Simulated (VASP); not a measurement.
# SrTl (P4/mmm) in VASP: notebook

SrTl is run at these levels: r2SCAN; tasks: single point.

All numbers are computed with VASP 6.6.1; they aren't measurements. Logs are shortened: lines on timing, memory, paths and dates and some standing lists are left out, and cuts for length are marked.

**1. The cell of the first run**

The structure is tetragonal, space group P4/mmm (No. 123). Conventional cell: a = 4.234 Å, b = 4.234 Å, c = 4.032 Å, α = 90.00°, β = 90.00°, γ = 90.00°. Within 4.7 Å of Sr (site symmetry 4/mmm) lie 8 Tl at 3.61 Å and 6 Sr at 4.03 to 4.23 Å. Within 4.7 Å of Tl (site symmetry 4/mmm) lie 8 Sr at 3.61 Å and 6 Tl at 4.03 to 4.23 Å.

**2. Single point, r2SCAN (strain +0.050 along x and y, +0.000 along z)**

File POSCAR:

```
SrTl
1.0
    4.2336000000      0.0000000000      0.0000000000
    0.0000000000      4.2336000000      0.0000000000
    0.0000000000      0.0000000000      4.0320000000
Sr Tl
1 1
Direct
    0.0000000000      0.0000000000      0.0000000000
    0.5000000000      0.5000000000      0.5000000000
```

File INCAR.step1:

```
PREC = Accurate
ENCUT = 520
ISMEAR = 0
SIGMA = 0.15
LREAL = False
LASPH = True
NELM = 80
NBANDS = 18
GGA = PE
ALGO = Normal
EDIFF = 1E-4
LWAVE = True
LCHARG = False
```

File INCAR.step2:

```
PREC = Accurate
ENCUT = 520
EDIFF = 1E-6
ISMEAR = 0
SIGMA = 0.15
LREAL = False
LASPH = True
NELM = 80
ALGO = Normal
ISIF = 2
LWAVE = False
LCHARG = False
METAGGA = R2SCAN
LMIXTAU = True
NBANDS = 18
ISTART = 1
```

File KPOINTS:

```
Automatic mesh
0
Gamma
  12 12 12
```

Potentials or basis: VASP PAW PBE potentials, release 64 (Sr_sv, Tl_d).

Command:

```
> cat potpaw_PBE.64/Sr_sv/POTCAR potpaw_PBE.64/Tl_d/POTCAR > POTCAR
> cp INCAR.step1 INCAR
> mpirun -np 1 vasp_std > vasp.out
> cp INCAR.step2 INCAR
> mpirun -np 1 vasp_std > vasp.out
```

OUTCAR:

```text
PREC = Accurate
   ENCUT = 520
   EDIFF = 1E-6
   ISMEAR = 0
   LREAL = False
   LASPH = True
   NELM = 80
   ISIF = 2
   METAGGA = R2SCAN
   ISTART = 1

 ion  position               nearest neighbor table
   1  0.000  0.000  0.000-   2 3.61   2 3.61   2 3.61   2 3.61   2 3.61   2 3.61   2 3.61   2 3.61

   2  0.500  0.500  0.500-   1 3.61   1 3.61   1 3.61   1 3.61   1 3.61   1 3.61   1 3.61   1 3.61

  LATTYP: Found a simple tetragonal cell.
 ALAT       =     4.2336000000
 C/A-ratio  =     0.9523809524

  Lattice vectors:

 A1 = (   4.2336000000,   0.0000000000,   0.0000000000)
 A2 = (   0.0000000000,   4.2336000000,   0.0000000000)
 A3 = (   0.0000000000,   0.0000000000,   4.0320000000)

Analysis of symmetry for initial positions (statically):
=====================================================================
 Subroutine PRICEL returns:
 Original cell was already a primitive cell.

 Routine SETGRP: Setting up the symmetry group for a
 simple tetragonal supercell.

 Subroutine GETGRP returns: Found 16 space group operations
 (whereof 16 operations were pure point group operations)
 out of a pool of 16 trial point group operations.

The static configuration has the point symmetry D_4h.

Analysis of symmetry for dynamics (positions and initial velocities):
=====================================================================
 Subroutine PRICEL returns:
 Original cell was already a primitive cell.

 Routine SETGRP: Setting up the symmetry group for a
 simple tetragonal supercell.

 Subroutine GETGRP returns: Found 16 space group operations
 (whereof 16 operations were pure point group operations)
 out of a pool of 16 trial point group operations.

The dynamic configuration has the point symmetry D_4h.

 Subroutine INISYM returns: Found 16 space group operations
 (whereof 16 operations are pure point group operations),
 and found     1 'primitive' translations

----------------------------------------------------------------------------------------

                                     Primitive cell

  volume of cell :      72.2670

  direct lattice vectors                    reciprocal lattice vectors
     4.233600000  0.000000000  0.000000000     0.236205593  0.000000000  0.000000000
     0.000000000  4.233600000  0.000000000     0.000000000  0.236205593  0.000000000
     0.000000000  0.000000000  4.032000000     0.000000000  0.000000000  0.248015873

  length of vectors
     4.233600000  4.233600000  4.032000000     0.236205593  0.236205593  0.248015873

  position of ions in fractional coordinates (direct lattice)
     0.000000000  0.000000000  0.000000000
     0.500000000  0.500000000  0.500000000

  ion indices of the primitive-cell ions
   primitive index   ion index
                 1           1
                 2           2

----------------------------------------------------------------------------------------

 KPOINTS: Automatic mesh

Automatic generation of k-mesh.
 Grid dimensions read from file:
 generate k-points for:   12   12   12

 Generating k-lattice:

  Cartesian coordinates                     Fractional coordinates (reciprocal lattice)
     0.019683799  0.000000000  0.000000000     0.083333333  0.000000000  0.000000000
     0.000000000  0.019683799  0.000000000     0.000000000  0.083333333  0.000000000
     0.000000000  0.000000000  0.020667989     0.000000000  0.000000000  0.083333333

  Length of vectors
     0.019683799  0.019683799  0.020667989

  Shift w.r.t. Gamma in fractional coordinates (k-lattice)
     0.000000000  0.000000000  0.000000000

 Subroutine IBZKPT returns following result:
 ===========================================

 Found    196 irreducible k-points:

 Following reciprocal coordinates:
            Coordinates               Weight
  0.000000  0.000000  0.000000      1.000000
  0.083333  0.000000  0.000000      4.000000
  0.166667  0.000000  0.000000      4.000000
  0.250000  0.000000  0.000000      4.000000
  0.333333  0.000000  0.000000      4.000000
  0.416667  0.000000  0.000000      4.000000
[... 16 lines left out ...]
  0.333333  0.333333  0.000000      4.000000
  0.416667  0.333333  0.000000      8.000000
 [... further k-points ...]
   k-points           NKPTS =    196   k-points in BZ     NKDIM =    196   number of bands    NBANDS=     18
   number of dos      NEDOS =    301   number of ions     NIONS =      2
   total plane-waves  NPLWV =  30720
   dimension x,y,z NGX =    32 NGY =   32 NGZ =   30
   dimension x,y,z NGXF=    64 NGYF=   64 NGZF=   60
   ions per type =               1   1
   NGX,Y,Z   is equivalent  to a cutoff of  12.57, 12.57, 12.37 a.u.
   NGXF,Y,Z  is equivalent  to a cutoff of  25.13, 25.13, 24.74 a.u.
 SYSTEM =  unknown system
   PREC   = accura    normal or accurate (medium, high low for compatibility)
   ISTART =      1    job   : 0-new  1-cont  2-samecut
   ICHARG =      0    charge: 1-file 2-atom 10-const
   ISPIN  =      1    spin polarized calculation?
   LNONCOLLINEAR =      F non collinear calculations
   LSORBIT =      F    spin-orbit coupling
   LASPH  =      T    aspherical Exc in radial PAW
   ENCUT  =  520.0 eV  38.22 Ry    6.18 a.u.   7.87  7.87  7.50*2*pi/ulx,y,z
   NELM   =     80;   NELMIN=  2; NELMDL=  0     # of ELM steps
   EDIFF  = 0.1E-05   stopping-criterion for ELM
   LREAL  =      F    real-space projection
   EDIFFG = 0.1E-04   stopping-criterion for IOM
   NSW    =      0    number of steps for IOM
   IBRION =     -1    ionic relax: 0-MD 1-quasi-New 2-CG
   NFREE  =      0    steps in history (QN), initial steepest desc. (CG)
   ISIF   =      2    stress and relaxation
   ISYM   =      2    0-nonsym 1-usesym 2-fastsym
   POTIM  = 0.5000    time-step for ionic-motion
   TEBEG  =    0.0;   TEEND  =   0.0 temperature during run
   PSTRESS=    0.0 pullay stress
   NELECT =      23.0000    total number of electrons
   NUPDOWN=      -1.0000    fix difference up-down
   EMIN   =  10.00;   EMAX   =-10.00  energy-range for DOS
   EFERMI =   0.00;   METHOD = LEGACY
   ISMEAR =     0;   SIGMA  =   0.15  broadening in eV -4-tet -1-fermi 0-gaus
   EFERMI_NEDOS =   21; number of points for ismear=-14 and -15
   IALGO  =     38    algorithm
   IMIX   =      4    mixing-type and parameters
     AMIX     =   0.40;   BMIX     =  1.00
     AMIX_MAG =   1.60;   BMIX_MAG =  1.00
  volume/ion in A,a.u.               =      36.13       243.84
  Fermi-wavevector in a.u.,A,eV,Ry     =   1.117731  2.112206 16.998073  1.249323
  Thomas-Fermi vector in A             =   2.254356
   LORBIT       =      0    0 simple, 1 ext, 2 COOP (PROOUT), +10 PAW based schemes
   METAGGA = R2SCAN    functional components
   LHFCALC =     F    Hartree Fock is set to
   AEXX    =    0.0000 exact exchange contribution
   IVDW    =     0    specifies the selected vdW correction
   LEPSILON=     F    determine dielectric tensor
   LRPA    =     F    only Hartree local field effects (RPA)
 non-spin polarized calculation
 Gauss-broadening in eV      SIGMA  =   0.15
  energy-cutoff  :      520.00
  volume of cell :       72.27
 maximum number of plane-waves:      1979
 NGX is ok and might be reduce to    32
   NGX = 15   NGY = 15   NGZ = 15

 number of electron      23.0000006 magnetization

 Free energy of the ion-electron system (eV)
  ---------------------------------------------------
  ext. energy  EPLUGINS =         0.00000000
  ---------------------------------------------------
  free energy    TOTEN  =       -69.28386685 eV

  energy without entropy =      -69.26801627  energy(sigma->0) =      -69.27594156

 E-fermi :   3.8184     XC(G=0):  -9.4742

 val. band max:        3.8126030515   @ k =   0.4167   0.2500   0.0833
 cond. band min:       3.8224751790   @ k =   0.1667   0.0833   0.0000
 fundamental gap:      0.0098721275
 Fermi energy:         3.8183708998

 k-point     1 :       0.0000    0.0000    0.0000
  band No.  band energies     occupation
      1     -33.7162      2.00000
      2     -15.0469      2.00000
      3     -15.0469      2.00000
      4     -15.0295      2.00000
      5      -8.0386      2.00000
      6      -8.0124      2.00000
[... 10 lines left out ...]
     17       8.7845      0.00000
     18       9.0280      0.00000

 k-point     2 :       0.0833    0.0000    0.0000
  band No.  band energies     occupation
      1     -33.7158      2.00000
      2     -15.0560      2.00000
      3     -15.0463      2.00000
      4     -15.0290      2.00000
      5      -8.0365      2.00000
      6      -8.0059      2.00000
[... 10 lines left out ...]
     17       8.9289      0.00000
     18       9.0290      0.00000

 k-point     3 :       0.1667    0.0000    0.0000
  band No.  band energies     occupation
      1     -33.7147      2.00000
      2     -15.0808      2.00000
      3     -15.0448      2.00000
      4     -15.0275      2.00000
      5      -8.0326      2.00000
      6      -7.9866      2.00000
[... 10 lines left out ...]
     17       9.3118      0.00000
     18       9.5901      0.00000

 k-point     4 :       0.2500    0.0000    0.0000
  band No.  band energies     occupation
      1     -33.7133      2.00000
      2     -15.1143      2.00000
      3     -15.0428      2.00000
      4     -15.0255      2.00000
      5      -8.0288      2.00000
      6      -7.9588      2.00000
[... 375 lines left out ...]
      4     -15.0147      2.00000
      5      -7.9965      2.00000
      6      -7.9919      2.00000
[... 10 lines left out ...]
     17       9.4239      0.00000
     18      10.0476      0.00000

 k-point    23 :       0.3333    0.3333    0.0000
  band No.  band energies     occupation
      1     -33.7078      2.00000
      2     -15.1340      2.00000
      3     -15.1266      2.00000
      4     -15.0144      2.00000
      5      -7.9955      2.00000
      6      -7.9934      2.00000
[... 10 lines left out ...]
     17       9.0774      0.00000
     18      10.3427      0.00000

 k-point    24 :       0.4167    0.3333    0.0000
  band No.  band energies     occupation
      1     -33.7069      2.00000
      2     -15.1520      2.00000
      3     -15.1259      2.00000
      4     -15.0122      2.00000
      5      -8.0053      2.00000
      6      -7.9895      2.00000
[... 10 lines left out ...]
     17       9.3517      0.00000
     18      10.0104      0.00000

 [... further k-points ...]

------------------------ aborting loop because EDIFF is reached ----------------------------------------

  FORCE on cell =-STRESS in cart. coord.  units (eV):
  Direction    XX          YY          ZZ          XY          YZ          ZX
  --------------------------------------------------------------------------------------
  -------------------------------------------------------------------------------------
  Total       -0.9802044     -0.9802044     -0.5392789      0.0000000      0.0000000      0.0000000
  in kB      -21.7313672    -21.7313672    -11.9559440      0.0000000      0.0000000      0.0000000
  external PRESSURE =     -18.4728928 kB  Pullay stress =       0.0000000 kB

 VOLUME and BASIS-vectors are now :
 -----------------------------------------------------------------------------
  energy-cutoff  :      520.00
  volume of cell :       72.27
      direct lattice vectors                 reciprocal lattice vectors
     4.233600000  0.000000000  0.000000000     0.236205593  0.000000000  0.000000000
     0.000000000  4.233600000  0.000000000     0.000000000  0.236205593  0.000000000
     0.000000000  0.000000000  4.032000000     0.000000000  0.000000000  0.248015873

 POSITION                                       TOTAL-FORCE (eV/Angst)
 -----------------------------------------------------------------------------------
      0.00000      0.00000      0.00000         0.000000      0.000000      0.000000
      2.11680      2.11680      2.01600         0.000000      0.000000      0.000000
 -----------------------------------------------------------------------------------
    total drift:                                0.000000      0.000000     -0.000000

  FREE ENERGIE OF THE ION-ELECTRON SYSTEM (eV)
  ---------------------------------------------------
  free  energy   TOTEN  =       -69.2838668454 eV

  energy  without entropy=      -69.2680162744  energy(sigma->0) =      -69.27594156
```

Run time: 7.3 min. Hardware: 1 thread of Intel Xeon Platinum 8375C at 2.90GHz (Ice Lake), shared host; peak memory 0.39 GiB.

What came out:

| Property | Result |
| --- | --- |
| Free energy | -69.2839 eV |
| Pressure | -1.8 GPa |
| Band gap on the k mesh | zero (an odd number of electrons rules out a gap without spin polarisation) |

Levels at points of the mesh, in eV from the Fermi level:
```csv
k point,band 9,band 10,band 11,band 12,band 13,band 14,band 15,band 16
"(0.00, 0.00, 0.00)",-11.74,-7.98,1.48,1.51,2.48,2.48,3.27,4.27
"(0.50, 0.00, 0.00)",-11.72,-6.73,-2.88,1.49,1.92,2.16,5.22,5.65
"(0.50, 0.50, 0.00)",-11.65,-6.30,-1.03,-1.03,1.05,4.09,4.09,4.82
"(0.00, 0.00, 0.50)",-11.69,-6.50,-2.77,1.57,1.57,2.07,5.04,5.97
"(0.50, 0.00, 0.50)",-11.63,-6.06,-0.99,-0.83,1.31,3.62,3.83,4.30
"(0.50, 0.50, 0.50)",-11.62,-4.98,-1.35,-1.34,-1.34,4.32,4.32,4.35
```

Caveat: the cell differs from its parent crystal (strain +0.050 along x and y, +0.000 along z); the PAW data sets were made with another functional, which shifts forces and pressure a little; spin-orbit coupling is left out, which moves the levels of the heavy elements.

**3. Single point, r2SCAN (strain +0.025 along x and y, +0.050 along z)**

File POSCAR:

```
SrTl
1.0
    4.1328000000      0.0000000000      0.0000000000
    0.0000000000      4.1328000000      0.0000000000
    0.0000000000      0.0000000000      4.2336000000
Sr Tl
1 1
Direct
    0.0000000000      0.0000000000      0.0000000000
    0.5000000000      0.5000000000      0.5000000000
```

File INCAR.step1:

```
SYSTEM = SrTl
PREC = Accurate
ENCUT = 520
ISMEAR = 0
SIGMA = 0.15
LREAL = .FALSE.
LASPH = .TRUE.
NELM = 60
NBANDS = 18
GGA = PE
ALGO = Normal
EDIFF = 1E-4
LWAVE = .TRUE.
LCHARG = .FALSE.
```

File INCAR.step2:

```
SYSTEM = SrTl
PREC = Accurate
ENCUT = 520
EDIFF = 1E-6
ISMEAR = 0
SIGMA = 0.15
LREAL = .FALSE.
LASPH = .TRUE.
NELM = 60
ALGO = Normal
ISIF = 2
LWAVE = .FALSE.
LCHARG = .TRUE.
METAGGA = R2SCAN
LMIXTAU = .TRUE.
LELF = .TRUE.
LVHAR = .TRUE.
NBANDS = 18
ISTART = 1
```

File KPOINTS:

```
regular mesh
0
G
  12 12 12
  0 0 0
```

Potentials or basis: VASP PAW PBE potentials, release 64 (Sr_sv, Tl_d).

Command:

```
> cat potpaw_PBE.64/Sr_sv/POTCAR potpaw_PBE.64/Tl_d/POTCAR > POTCAR
> cp INCAR.step1 INCAR
> mpirun -np 1 vasp_std > vasp.out
> cp INCAR.step2 INCAR
> mpirun -np 1 vasp_std > vasp.out
```

It took 5.9 min on 1 thread of Intel Xeon Platinum 8375C at 2.90GHz (Ice Lake), shared host; peak memory 0.4 GiB.

It converged, with:

```yaml
Free_energy: -69.2890 eV
Pressure: -1.9 GPa
Band_gap_on_the_k_mesh: zero (an odd number of electrons rules out a gap without spin polarisation)
```

Stress tensor (GPa, compression positive):
```
-1.74  0.00  0.00
 0.00 -1.74  0.00
 0.00  0.00 -2.13
```

Levels at points of the mesh, in eV from the Fermi level:
| k point | band 8 | band 9 | band 10 | band 11 | band 12 | band 13 | band 14 | band 15 |
| --- | --- | --- | --- | --- | --- | --- | --- | --- |
| (0.00, 0.00, 0.00) | -11.76 | -11.75 | -7.98 | 1.49 | 1.53 | 2.48 | 2.85 | 2.85 |
| (0.50, 0.00, 0.00) | -11.75 | -11.71 | -6.62 | -2.83 | 1.53 | 1.85 | 1.99 | 5.12 |
| (0.50, 0.50, 0.00) | -11.77 | -11.64 | -6.08 | -0.92 | -0.92 | 1.30 | 3.73 | 3.73 |
| (0.00, 0.00, 0.50) | -11.75 | -11.73 | -6.73 | -2.89 | 1.81 | 1.81 | 1.93 | 5.21 |
| (0.50, 0.00, 0.50) | -11.79 | -11.64 | -6.19 | -1.02 | -0.94 | 1.17 | 3.85 | 3.95 |
| (0.50, 0.50, 0.50) | -11.64 | -11.63 | -5.00 | -1.35 | -1.35 | -1.34 | 4.31 | 4.32 |

Caveat: the cell differs from its parent crystal (strain +0.025 along x and y, +0.050 along z); the PAW data sets were made with another functional, which shifts forces and pressure a little; spin-orbit coupling is left out, which moves the levels of the heavy elements.
